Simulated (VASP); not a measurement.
# Si16C16N (a cell with a defect) in VASP: a series of runs, part 2 of 2

VASP 6.6.1. The steps go on from the part before.

## Step 3: Single point, PBE

Input file INCAR:

```
SYSTEM = Si16C16N
ALGO = Normal
EDIFF = 1E-6
ENCUT = 520
GGA = PE
GGA_COMPAT = .False.
ISIF = 2
ISMEAR = 0
LASPH = .True.
LCHARG = .True.
LELF = .True.
LREAL = Auto
LVHAR = .True.
LWAVE = .False.
NBANDS = 88
NELECT = 134.0
NELM = 120
PREC = Accurate
SIGMA = 0.01
```

Input file KPOINTS:

```
Automatic mesh
0
Gamma
  1 1 1
  0.25 0.25 0.25
```

Input file POSCAR:

```
Si16C16N
1.0
   -4.3797049987      4.3797049987     -4.3797049987
    4.3797049987      4.3797049987      4.3797049987
    4.3797049987     -4.3797049987     -4.3797049987
Si C N
16 16 1
Direct
    0.0095109788     -0.0082567607      0.7563557174
    0.0018079643      0.2472088342      0.5060279705
    0.0022634868      0.4992684329      0.2541766910
    0.0060064660      0.7479499349      0.0062713998
    0.2558768365      0.0043460998      0.5086523131
    0.2557160358      0.2541485620      0.2559777340
    0.2539225183      0.4992717942      0.0025261127
    0.2527000966      0.7524249744      0.7564420765
    0.5083831072      0.0043418744      0.2561367141
    0.5057652391      0.2472075608      0.0020707659
    0.4929473079      0.5095544841      0.7497360483
    0.5019908014      0.7511313346      0.5022529514
    0.7560930605     -0.0082602931      0.0097766548
    0.7666745887      0.2121436273      0.7669380403
    0.7494747979      0.5095481237      0.4932071803
    0.7561853904      0.7524253084      0.2529664662
    0.0124150227      0.0063896969      0.0126794410
    0.0153391416      0.2348844865      0.7548058325
    0.0016142037      0.5000476282      0.5077106349
    0.0081577048      0.7555091993      0.2619745053
    0.2569859567     -0.0013809812      0.7549712566
    0.2514902469      0.2516952615      0.5040658383
    0.2542563943      0.5029756392      0.2545160300
    0.2617044676      0.7555026247      0.0084113415
    0.5069297500      0.0039322148      0.5071919623
    0.5038030242      0.2516939019      0.2517514248
    0.5074561533      0.5000499435      0.0018766306
    0.4970779576      0.7563465390      0.7518991255
    0.7547048073     -0.0013843898      0.2572515403
    0.7545418841      0.2348744864      0.0156032884
    0.7385025555      0.5552831207      0.7387644183
    0.7516374703      0.7563430180      0.4973406501
   -0.1564189024      0.4662219558     -0.1561124417
```

Potentials or basis: VASP PAW PBE potentials, release 64 (Si, C, N).

On the command line:

```bash
$ cat potpaw_PBE.64/Si/POTCAR potpaw_PBE.64/C/POTCAR potpaw_PBE.64/N/POTCAR > POTCAR
$ mpirun -np 1 vasp_std > vasp.out
```

OUTCAR:

```text
SYSTEM = Si16C16N
   EDIFF = 1E-6
   ENCUT = 520
   GGA = PE
   ISIF = 2
   ISMEAR = 0
   LASPH = .True.
   LREAL = Auto
   NELECT = 134.0
   NELM = 120
   PREC = Accurate

 ion  position               nearest neighbor table
   1  0.010  0.992  0.756-  18 1.83  21 1.86  17 1.90  32 1.91  14 2.87   8 2.99  15 2.99   4 3.06
                             5 3.06  10 3.07   6 3.10  16 3.12   2 3.13  13 3.14   7 3.14  12 3.15
   2  0.002  0.247  0.506-  29 1.88  22 1.89  18 1.89  19 1.91  11 3.04   9 3.06  16 3.07  13 3.07
                             7 3.08   5 3.08  14 3.09   3 3.12   6 3.12   8 3.13   1 3.13
   3  0.002  0.499  0.254-  23 1.90  30 1.91  20 1.91  19 1.92  14 3.04  15 3.05  10 3.08   4 3.08
                             6 3.09  16 3.09  12 3.10   8 3.11   7 3.12   2 3.12   5 3.13  13 3.14
[... 364 lines left out ...]
  external PRESSURE =     127.6243036 kB  Pullay stress =       0.0000000 kB

 VOLUME and BASIS-vectors are now :
 -----------------------------------------------------------------------------
  energy-cutoff  :      520.00
  volume of cell :      336.04
      direct lattice vectors                 reciprocal lattice vectors
    -4.379704999  4.379704999 -4.379704999     0.000000000  0.114162940 -0.114162940
     4.379704999  4.379704999  4.379704999     0.114162940  0.114162940  0.000000000
     4.379704999 -4.379704999 -4.379704999     0.114162940  0.000000000 -0.114162940

 POSITION                                       TOTAL-FORCE (eV/Angst)
 -----------------------------------------------------------------------------------
      7.61450      1.07258      0.98927        -0.001135      0.002528      0.000557
      3.29104     -1.12563     -1.14147        -0.000552     -0.003669     -0.001572
      3.28995      1.08334      1.06352        -0.002612     -0.000706      0.003522
      3.27696      3.27464      3.22203         0.000614     -0.000090     -0.004997
      1.12612     -1.08805     -3.32938         0.006710     -0.002846     -0.000306
      1.11424      1.11195     -1.12797         0.004058      0.003645     -0.000936
[... 25 lines left out ...]
      2.19881      4.42630     -2.15760        -0.002897     -0.005124     -0.006890
      2.04326      2.04057     -5.34870        -0.017986     -0.017576     -0.064304
 -----------------------------------------------------------------------------------
    total drift:                               -0.028944     -0.028388      0.081548

  FREE ENERGIE OF THE ION-ELECTRON SYSTEM (eV)
  ---------------------------------------------------
  free  energy   TOTEN  =      -234.1722693949 eV

  energy  without entropy=     -234.1722693949  energy(sigma->0) =     -234.17226939
```

OSZICAR:

```text
N       E                     dE             d eps       ncg     rms          rms(c)
DAV:   1     0.447951473444E+03    0.44795E+03   -0.61996E+04   176   0.138E+03
DAV:   2    -0.221816643095E+03   -0.66977E+03   -0.63417E+03   224   0.241E+02
DAV:   3    -0.266197256350E+03   -0.44381E+02   -0.43885E+02   208   0.612E+01
DAV:   4    -0.267188087999E+03   -0.99083E+00   -0.98757E+00   216   0.991E+00
DAV:   5    -0.267213038866E+03   -0.24951E-01   -0.24931E-01   208   0.152E+00    0.369E+01
DAV:   6    -0.235020250207E+03    0.32193E+02   -0.10555E+02   192   0.257E+01    0.166E+01
DAV:   7    -0.234347949374E+03    0.67230E+00   -0.10283E+01   208   0.882E+00    0.744E+00
DAV:   8    -0.234197068762E+03    0.15088E+00   -0.10455E+00   200   0.331E+00    0.255E+00
DAV:   9    -0.234168202584E+03    0.28866E-01   -0.21992E-01   200   0.164E+00    0.711E-01
DAV:  10    -0.234171249761E+03   -0.30472E-02   -0.78424E-02   200   0.756E-01    0.310E-01
DAV:  11    -0.234171713416E+03   -0.46366E-03   -0.82409E-03   208   0.330E-01    0.161E-01
DAV:  12    -0.234172239701E+03   -0.52628E-03   -0.14484E-03   192   0.122E-01    0.496E-02
DAV:  13    -0.234172266062E+03   -0.26361E-04   -0.17377E-04   200   0.435E-02    0.200E-02
DAV:  14    -0.234172270325E+03   -0.42627E-05   -0.28975E-05   208   0.169E-02    0.137E-02
DAV:  15    -0.234172269395E+03    0.92995E-06   -0.35566E-06   168   0.667E-03
   1 F= -.23417227E+03 E0= -.23417227E+03  d E =-.922067E-12
```

It took 86 s on 1 thread of Intel Xeon (Emerald Rapids), shared host; peak memory 0.4 GiB.

What came out:

| Quantity | Value |
| --- | --- |
| Free energy | -234.1723 eV |
| Largest force | 0.082 eV/Å |

Forces on the atoms (eV/Å):
```
Si  -0.001  0.003  0.001
Si  -0.001 -0.004 -0.002
Si  -0.003 -0.001  0.004
Si   0.001  0.000 -0.005
Si   0.007 -0.003  0.000
Si   0.004  0.004 -0.001
Si   0.000 -0.005  0.004
Si   0.002  0.005 -0.001
Si  -0.003  0.007  0.000
Si  -0.004  0.000 -0.002
Si  -0.002  0.005 -0.002
Si  -0.002 -0.001 -0.004
Si   0.002 -0.001  0.001
Si   0.004  0.005 -0.007
Si   0.007 -0.002 -0.001
Si   0.005  0.002 -0.001
C   -0.002  0.000 -0.002
C   -0.012  0.000  0.003
C    0.002  0.000  0.000
C    0.001  0.003  0.005
C    0.000  0.000 -0.002
C   -0.006  0.004  0.000
C   -0.005 -0.005  0.003
C    0.004  0.002  0.002
C    0.003  0.006 -0.002
C    0.005 -0.006  0.004
C    0.001  0.001  0.004
C   -0.004 -0.004 -0.004
C    0.002 -0.003 -0.002
C   -0.001 -0.012  0.002
C    0.017  0.021  0.077
C   -0.003 -0.005 -0.007
N   -0.018 -0.018 -0.064
```

Caveat: the k points lie up to 1.01 Å⁻¹ apart, too coarse for converged energies, forces and pressures; the cell carries a net charge on a neutralising background, which shifts energy and pressure; the cell is charged against a uniform background, so pressure and absolute levels hang on convention.
